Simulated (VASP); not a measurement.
# Si (Fddd) in VASP: notebook

Si is run at these levels: PBE; tasks: single point.

Program: VASP 6.6.1. These are calculated values, not measurements. Logs are shortened: lines on timing, memory, paths and dates and some standing lists are left out, and cuts for length are marked.

## (1) The cell of the first run

Symmetry: Fddd, No. 70, orthorhombic system. The conventional cell has a = 5.087 Å, b = 5.210 Å, c = 6.112 Å, α = 90.00°, β = 90.00°, γ = 90.00°. Within 3.1 Å of Si (site symmetry 222) lie 4 Si at 2.38 Å.

## (2) Single point, PBE

INCAR

```
SYSTEM = Si
PREC = Accurate ; ENCUT = 520
EDIFF = 1E-6 ; ISMEAR = 0
SIGMA = 0.05 ; LREAL = .FALSE.
LASPH = .TRUE. ; NELM = 100
ALGO = Normal ; ISIF = 2
LWAVE = .FALSE. ; LCHARG = .FALSE.
GGA = PE ; NBANDS = 11
```

KPOINTS

```
regular mesh
0
G
  8 8 8
  0 0 0
```

POSCAR

```
Si
1.0
    0.0000000000      3.0562297598      2.5434395316
    2.6049743590      0.0000000000      2.5434395316
    2.6049743590      3.0562297598      0.0000000000
Si
2
Direct
    0.5000000000      0.5000000000      0.5000000000
    0.7500000000      0.7500000000      0.7500000000
```

Potentials or basis: VASP PAW PBE potentials, release 64 (Si).

On the command line:

```bash
> cat potpaw_PBE.64/Si/POTCAR > POTCAR
> mpirun -np 1 vasp_std > vasp.out
```

OUTCAR:

```text
SYSTEM = Si
   PREC = Accurate
   ENCUT = 520
   EDIFF = 1E-6
   ISMEAR = 0
   LREAL = .FALSE.
   LASPH = .TRUE.
   NELM = 100
   ISIF = 2
   GGA = PE

 ion  position               nearest neighbor table
   1  0.500  0.500  0.500-   2 2.38   2 2.38   2 2.38   2 2.38
   2  0.750  0.750  0.750-   1 2.38   1 2.38   1 2.38   1 2.38

  LATTYP: Found a face centered orthorhombic cell.
 ALAT       =     5.0868790632
 B/A-ratio  =     1.0241935484
 C/A-ratio  =     1.2016129032

  Lattice vectors:

 A1 = (   2.6049743590,   3.0562297598,   0.0000000000)
 A2 = (   0.0000000000,   3.0562297598,   2.5434395316)
 A3 = (   2.6049743590,   0.0000000000,   2.5434395316)

Analysis of symmetry for initial positions (statically):
=====================================================================
 Subroutine PRICEL returns:
 Original cell was already a primitive cell.

 Routine SETGRP: Setting up the symmetry group for a
 face centered orthorhombic supercell.

 Subroutine GETGRP returns: Found  8 space group operations
 (whereof  4 operations were pure point group operations)
 out of a pool of  8 trial point group operations.

The static configuration has the point symmetry D_2 .
 The point group associated with its full space group is D_2h.

Analysis of symmetry for dynamics (positions and initial velocities):
=====================================================================
 Subroutine PRICEL returns:
 Original cell was already a primitive cell.

 Routine SETGRP: Setting up the symmetry group for a
 face centered orthorhombic supercell.

 Subroutine GETGRP returns: Found  8 space group operations
 (whereof  4 operations were pure point group operations)
 out of a pool of  8 trial point group operations.

The dynamic configuration has the point symmetry D_2 .
 The point group associated with its full space group is D_2h.

 Subroutine INISYM returns: Found  8 space group operations
 (whereof  4 operations are pure point group operations),
 and found     1 'primitive' translations

----------------------------------------------------------------------------------------

                                     Primitive cell

  volume of cell :      40.4987

  direct lattice vectors                    reciprocal lattice vectors
     0.000000000  3.056229760  2.543439532    -0.191940469  0.163600265  0.196584190
     2.604974359  0.000000000  2.543439532     0.191940469 -0.163600265  0.196584190
     2.604974359  3.056229760  0.000000000     0.191940469  0.163600265 -0.196584190

  length of vectors
     3.976131914  3.640738395  4.015772872     0.319767938  0.319767938  0.319767938

  position of ions in fractional coordinates (direct lattice)
     0.500000000  0.500000000  0.500000000
     0.750000000  0.750000000  0.750000000

  ion indices of the primitive-cell ions
   primitive index   ion index
                 1           1
                 2           2

----------------------------------------------------------------------------------------

 KPOINTS: regular mesh

Automatic generation of k-mesh.
 Grid dimensions read from file:
 generate k-points for:    8    8    8

 Generating k-lattice:

  Cartesian coordinates                     Fractional coordinates (reciprocal lattice)
    -0.023992559  0.020450033  0.024573024     0.125000000  0.000000000  0.000000000
     0.023992559 -0.020450033  0.024573024     0.000000000  0.125000000  0.000000000
     0.023992559  0.020450033 -0.024573024     0.000000000  0.000000000  0.125000000

  Length of vectors
     0.039970992  0.039970992  0.039970992

  Shift w.r.t. Gamma in fractional coordinates (k-lattice)
     0.000000000  0.000000000  0.000000000

 Subroutine IBZKPT returns following result:
 ===========================================

 Found     95 irreducible k-points:

 Following reciprocal coordinates:
            Coordinates               Weight
  0.000000  0.000000  0.000000      1.000000
  0.125000  0.000000  0.000000      8.000000
  0.250000  0.000000  0.000000      8.000000
  0.375000  0.000000  0.000000      8.000000
  0.500000  0.000000  0.000000      4.000000
  0.125000  0.125000  0.000000      2.000000
[... 16 lines left out ...]
  0.250000  0.000000  0.125000      8.000000
  0.375000  0.000000  0.125000      8.000000
 [... further k-points ...]
   k-points           NKPTS =     95   k-points in BZ     NKDIM =     95   number of bands    NBANDS=     11
   number of dos      NEDOS =    301   number of ions     NIONS =      2
   total plane-waves  NPLWV =  25200
   dimension x,y,z NGX =    30 NGY =   28 NGZ =   30
   dimension x,y,z NGXF=    60 NGYF=   56 NGZF=   60
   ions per type =               2
   NGX,Y,Z   is equivalent  to a cutoff of  12.54, 12.79, 12.42 a.u.
   NGXF,Y,Z  is equivalent  to a cutoff of  25.09, 25.57, 24.84 a.u.
 SYSTEM =  Si
   PREC   = accura    normal or accurate (medium, high low for compatibility)
   ISTART =      0    job   : 0-new  1-cont  2-samecut
   ICHARG =      2    charge: 1-file 2-atom 10-const
   ISPIN  =      1    spin polarized calculation?
   LNONCOLLINEAR =      F non collinear calculations
   LSORBIT =      F    spin-orbit coupling
   LASPH  =      T    aspherical Exc in radial PAW
   ENCUT  =  520.0 eV  38.22 Ry    6.18 a.u.   7.39  6.77  7.47*2*pi/ulx,y,z
   NELM   =    100;   NELMIN=  2; NELMDL= -5     # of ELM steps
   EDIFF  = 0.1E-05   stopping-criterion for ELM
   LREAL  =      F    real-space projection
   EDIFFG = 0.1E-04   stopping-criterion for IOM
   NSW    =      0    number of steps for IOM
   IBRION =     -1    ionic relax: 0-MD 1-quasi-New 2-CG
   NFREE  =      0    steps in history (QN), initial steepest desc. (CG)
   ISIF   =      2    stress and relaxation
   ISYM   =      2    0-nonsym 1-usesym 2-fastsym
   POTIM  = 0.5000    time-step for ionic-motion
   TEBEG  =    0.0;   TEEND  =   0.0 temperature during run
   PSTRESS=    0.0 pullay stress
   NELECT =       8.0000    total number of electrons
   NUPDOWN=      -1.0000    fix difference up-down
   EMIN   =  10.00;   EMAX   =-10.00  energy-range for DOS
   EFERMI =   0.00;   METHOD = LEGACY
   ISMEAR =     0;   SIGMA  =   0.05  broadening in eV -4-tet -1-fermi 0-gaus
   EFERMI_NEDOS =   21; number of points for ismear=-14 and -15
   IALGO  =     38    algorithm
   IMIX   =      4    mixing-type and parameters
     AMIX     =   0.40;   BMIX     =  1.00
     AMIX_MAG =   1.60;   BMIX_MAG =  1.00
  volume/ion in A,a.u.               =      20.25       136.65
  Fermi-wavevector in a.u.,A,eV,Ry     =   0.953435  1.801731 12.368223  0.909039
  Thomas-Fermi vector in A             =   2.082090
   LORBIT       =      0    0 simple, 1 ext, 2 COOP (PROOUT), +10 PAW based schemes
   GGA     = PE    functional components
   LHFCALC =     F    Hartree Fock is set to
   AEXX    =    0.0000 exact exchange contribution
   IVDW    =     0    specifies the selected vdW correction
   LEPSILON=     F    determine dielectric tensor
   LRPA    =     F    only Hartree local field effects (RPA)
 non-spin polarized calculation
 Gauss-broadening in eV      SIGMA  =   0.05
  energy-cutoff  :      520.00
  volume of cell :       40.50
 maximum number of plane-waves:      1114
 NGX is ok and might be reduce to    30
   NGX = 15   NGY = 13   NGZ = 15

 number of electron       8.0000000 magnetization

 Free energy of the ion-electron system (eV)
  ---------------------------------------------------
  ext. energy  EPLUGINS =         0.00000000
  ---------------------------------------------------
  free energy    TOTEN  =       -10.56433769 eV

  energy without entropy =      -10.56403241  energy(sigma->0) =      -10.56418505

 E-fermi :   6.1064     XC(G=0):  -9.4040

 val. band max:        6.0523575053   @ k =   0.0000   0.3750   0.3750
 cond. band min:       6.1641906774   @ k =   0.5000   0.3750  -0.0000
 fundamental gap:      0.1118331721
 Fermi energy:         6.1064310868

 k-point     1 :       0.0000    0.0000    0.0000
  band No.  band energies     occupation
      1      -6.1340      2.00000
      2       4.7870      2.00000
      3       6.2071      0.00440
      4       6.3110      0.00000
      5       8.1987      0.00000
      6       8.2961      0.00000
      7       8.3706      0.00000
      8       8.8269      0.00000
      9      12.0918      0.00000
     10      13.6801      0.00000
     11      14.3772      0.00000

 k-point     2 :       0.1250    0.0000    0.0000
  band No.  band energies     occupation
      1      -5.9287      2.00000
      2       3.9235      2.00000
      3       5.1551      2.00000
      4       6.0483      1.89959
      5       7.8506      0.00000
      6       8.6862      0.00000
      7       9.0950      0.00000
      8       9.8895      0.00000
      9      12.1260      0.00000
     10      14.2854      0.00000
     11      14.4320      0.00000

 k-point     3 :       0.2500    0.0000    0.0000
  band No.  band energies     occupation
      1      -5.3299      2.00000
      2       1.8367      2.00000
      3       4.3431      2.00000
      4       5.7352      2.00000
      5       7.1027      0.00000
      6       9.4371      0.00000
      7       9.5621      0.00000
      8      11.5286      0.00000
      9      13.3595      0.00000
     10      13.5509      0.00000
     11      15.1566      0.00000
[... 267 lines left out ...]
 k-point    23 :       0.2500    0.0000    0.1250
  band No.  band energies     occupation
      1      -5.4901      2.00000
      2       2.1322      2.00000
      3       4.3997      2.00000
      4       5.1615      2.00000
      5       8.6962      0.00000
      6       8.9688      0.00000
      7      10.1857      0.00000
      8      10.5615      0.00000
      9      11.9898      0.00000
     10      14.9193      0.00000
     11      15.6523      0.00000

 k-point    24 :       0.3750    0.0000    0.1250
  band No.  band energies     occupation
      1      -4.7059      2.00000
      2       0.4926      2.00000
      3       3.2514      2.00000
      4       5.0187      2.00000
      5       8.3118      0.00000
      6       8.8270      0.00000
      7      10.6828      0.00000
      8      12.2503      0.00000
      9      14.2060      0.00000
     10      14.9266      0.00000
     11      15.6816      0.00000

 [... further k-points ...]

------------------------ aborting loop because EDIFF is reached ----------------------------------------

  FORCE on cell =-STRESS in cart. coord.  units (eV):
  Direction    XX          YY          ZZ          XY          YZ          ZX
  --------------------------------------------------------------------------------------
  -------------------------------------------------------------------------------------
  Total        1.5898509     -3.4160356      1.7762275      0.0000000      0.0000000      0.0000000
  in kB       62.8964454   -135.1425491     70.2697340      0.0000000      0.0000000      0.0000000
  external PRESSURE =      -0.6587899 kB  Pullay stress =       0.0000000 kB

 VOLUME and BASIS-vectors are now :
 -----------------------------------------------------------------------------
  energy-cutoff  :      520.00
  volume of cell :       40.50
      direct lattice vectors                 reciprocal lattice vectors
     0.000000000  3.056229760  2.543439532    -0.191940469  0.163600265  0.196584190
     2.604974359  0.000000000  2.543439532     0.191940469 -0.163600265  0.196584190
     2.604974359  3.056229760  0.000000000     0.191940469  0.163600265 -0.196584190

 POSITION                                       TOTAL-FORCE (eV/Angst)
 -----------------------------------------------------------------------------------
      2.60497      3.05623      2.54344         0.000000      0.000000      0.000000
      3.90746      4.58434      3.81516         0.000000     -0.000000     -0.000000
 -----------------------------------------------------------------------------------
    total drift:                                0.000000     -0.000000     -0.000000

  FREE ENERGIE OF THE ION-ELECTRON SYSTEM (eV)
  ---------------------------------------------------
  free  energy   TOTEN  =       -10.5643376925 eV

  energy  without entropy=      -10.5640324071  energy(sigma->0) =      -10.56418505
```

It took 40 s on 1 thread of Intel Xeon Platinum 8259CL at 2.50GHz (Skylake/Cascade Lake), shared host; peak memory 0.17 GiB.

Results:

```
Free energy            : -10.5643 eV
Pressure               : -0.1 GPa
Band gap on the k mesh : zero (band 4 reaches 6.31 eV, above the bottom of band 5 at 5.82 eV)
```

Caveat: the cell differs from its parent crystal (strain +e along x and -e along y -0.0825, strain +e along z and -e/2 along x and y -0.0700).

## (3) Single point, PBE

INCAR

```
SYSTEM = Si
PREC = Accurate
ENCUT = 520
EDIFF = 1E-7
ISMEAR = 0
SIGMA = 0.05
LREAL = .False.
LASPH = .True.
NELM = 80
ALGO = Normal
ISIF = 2
LWAVE = .False.
LCHARG = .True.
GGA = PE
LELF = .True.
LVHAR = .True.
NBANDS = 11
```

KPOINTS

```
regular mesh
0
Gamma
  8 8 8
  0 0 0
```

POSCAR

```
Si
1.0
    0.0000000000      2.8135090518      2.8784624807
    2.5126721179      0.0000000000      2.8784624807
    2.5126721179      2.8135090518      0.0000000000
Si
2
Direct
    0.5000000000      0.5000000000      0.5000000000
    0.7500000000      0.7500000000      0.7500000000
```

Potentials or basis: VASP PAW PBE potentials, release 64 (Si).

On the command line:

```bash
> cat potpaw_PBE.64/Si/POTCAR > POTCAR
> mpirun -np 1 vasp_std > vasp.out
```

It took 42 s on 1 thread of Intel Xeon Platinum 8259CL at 2.50GHz (Skylake/Cascade Lake), shared host; peak memory 0.17 GiB.

It converged, with:

```yaml
Free_energy: -10.7349 eV
Pressure: -0.2 GPa
Band_gap_on_the_k_mesh: zero (band 4 reaches 6.20 eV, above the bottom of band 5 at 5.59 eV)
```

Stress tensor (GPa, compression positive):
```
 5.99  0.00  0.00
 0.00 -1.68  0.00
 0.00  0.00 -4.76
```

Levels at points of the mesh, in eV from the Fermi level:
| k point | band 1 | band 2 | band 3 | band 4 | band 5 | band 6 | band 7 | band 8 |
| --- | --- | --- | --- | --- | --- | --- | --- | --- |
| (0.00, 0.00, 0.00) | -11.95 | -0.45 | -0.24 | 0.41 | 2.21 | 2.65 | 2.73 | 2.91 |
| (0.50, 0.00, 0.00) | -9.63 | -6.99 | -1.81 | -0.76 | 0.98 | 2.82 | 4.15 | 7.79 |
| (0.50, 0.50, 0.00) | -8.16 | -8.16 | -2.46 | -2.46 | 1.09 | 1.09 | 8.90 | 8.90 |
| (0.50, 0.00, 0.50) | -8.02 | -8.02 | -2.63 | -2.63 | 0.91 | 0.91 | 8.62 | 8.62 |
| (0.00, 0.50, 0.50) | -7.39 | -7.39 | -3.48 | -3.48 | 0.03 | 0.03 | 9.63 | 9.63 |

Caveat: the cell differs from its parent crystal (strain +e along x and -e along y -0.0550, strain +e along z and -e/2 along x and y +0.0525).

## (4) Single point, PBE

INCAR

```
ALGO     = Normal         # electronic algorithm
EDIFF    = 1E-6           # SCF threshold, eV
ENCUT    = 520            # plane-wave cutoff, eV
GGA      = PE             # functional
ISIF     = 2              # what is computed and relaxed
ISMEAR   = 0              # smearing method
LASPH    = T              # aspherical terms in the spheres
LCHARG   = F              # write CHGCAR
LREAL    = F              # projectors in reciprocal space
LWAVE    = F              # write WAVECAR
NBANDS   = 11             # bands
NELM     = 80             # most SCF steps
PREC     = Accurate       # precision mode
SIGMA    = 0.05           # smearing width, eV
```

KPOINTS

```
k-points
0
Gamma
  8 8 8
```

POSCAR

```
Si
1.0
    0.0000000000      2.8613694731      2.7827416381
    2.5605325392      0.0000000000      2.7827416381
    2.5605325392      2.8613694731      0.0000000000
Si
2
Direct
    0.5000000000      0.5000000000      0.5000000000
    0.7500000000      0.7500000000      0.7500000000
```

On the command line:

```bash
> cat potpaw_PBE.64/Si/POTCAR > POTCAR
> mpirun -np 1 vasp_std > vasp.out
```

Wall time 42 s (1 thread of AMD EPYC 7R43 (Zen 3), shared host); peak memory 0.14 GiB.

It converged, with:

| Quantity | Value |
| --- | --- |
| Free energy | -10.7720 eV |
| Pressure | -0.1 GPa |
| Band gap on the k mesh | zero (band 4 reaches 6.07 eV, above the bottom of band 5 at 5.73 eV) |

Stress tensor (GPa, compression positive):
```
 5.08  0.00  0.00
 0.00 -4.44  0.00
 0.00  0.00 -0.90
```

Levels at points of the mesh, in eV from the Fermi level:
| k point | band 2 | band 3 | band 4 | band 5 | band 6 | band 7 |
| --- | --- | --- | --- | --- | --- | --- |
| (0.00, 0.00, 0.00) | -0.40 | -0.15 | 0.34 | 2.28 | 2.60 | 2.70 |
| (0.50, 0.00, 0.00) | -6.95 | -1.69 | -0.82 | 1.12 | 2.95 | 3.93 |
| (0.50, 0.50, 0.00) | -7.93 | -2.71 | -2.71 | 0.84 | 0.84 | 8.92 |
| (0.50, 0.00, 0.50) | -8.09 | -2.50 | -2.50 | 1.06 | 1.06 | 9.25 |
| (0.00, 0.50, 0.50) | -7.46 | -3.33 | -3.33 | 0.19 | 0.19 | 9.65 |

Caveat: the cell differs from its parent crystal (strain +e along x and -e along y -0.0550, strain +e along z and -e/2 along x and y +0.0175).

## (5) Single point, PBE

INCAR

```
ALGO = Normal
EDIFF = 1E-7
ENCUT = 520
GGA = PE
ISIF = 2
ISMEAR = 0
LASPH = True
LCHARG = True
LELF = True
LREAL = False
LVHAR = True
LWAVE = False
NBANDS = 11
NELM = 100
PREC = Accurate
SIGMA = 0.05
```

KPOINTS is that of step 4.

POSCAR

```
Si
1.0
    0.0000000000      3.0322995491      2.5912999529
    2.5810441484      0.0000000000      2.5912999529
    2.5810441484      3.0322995491      0.0000000000
Si
2
Direct
    0.5000000000      0.5000000000      0.5000000000
    0.7500000000      0.7500000000      0.7500000000
```

On the command line:

```bash
> cat potpaw_PBE.64/Si/POTCAR > POTCAR
> mpirun -np 1 vasp_std > vasp.out
```

Wall time 72 s (1 thread of AMD EPYC 7R43 (Zen 3), shared host); peak memory 0.13 GiB.

Results (log left out):

| Quantity | Value |
| --- | --- |
| Free energy | -10.6064 eV |
| Pressure | -0.1 GPa |
| Band gap on the k mesh | zero (band 4 reaches 6.20 eV, above the bottom of band 5 at 5.93 eV) |

Stress tensor (GPa, compression positive):
```
  6.18   0.00   0.00
  0.00 -12.43   0.00
  0.00   0.00   6.06
```

Levels at points of the mesh, in eV from the Fermi level:
```tsv
k point	band 1	band 2	band 3	band 4	band 5	band 6	band 7	band 8
(0.00, 0.00, 0.00)	-12.22	-1.23	0.11	0.13	2.14	2.15	2.36	2.69
(0.50, 0.00, 0.00)	-9.88	-7.24	-2.32	-0.67	0.37	3.31	3.64	7.57
(0.50, 0.50, 0.00)	-7.79	-7.79	-3.46	-3.46	0.03	0.03	7.97	7.97
(0.50, 0.00, 0.50)	-8.72	-8.72	-2.29	-2.29	1.27	1.27	9.60	9.60
(0.00, 0.50, 0.50)	-7.77	-7.77	-3.49	-3.49	0.00	0.00	8.01	8.01
```

Caveat: the cell differs from its parent crystal (strain +e along x and -e along y -0.0825, strain +e along z and -e/2 along x and y -0.0525).

[end of part 1 of 2]
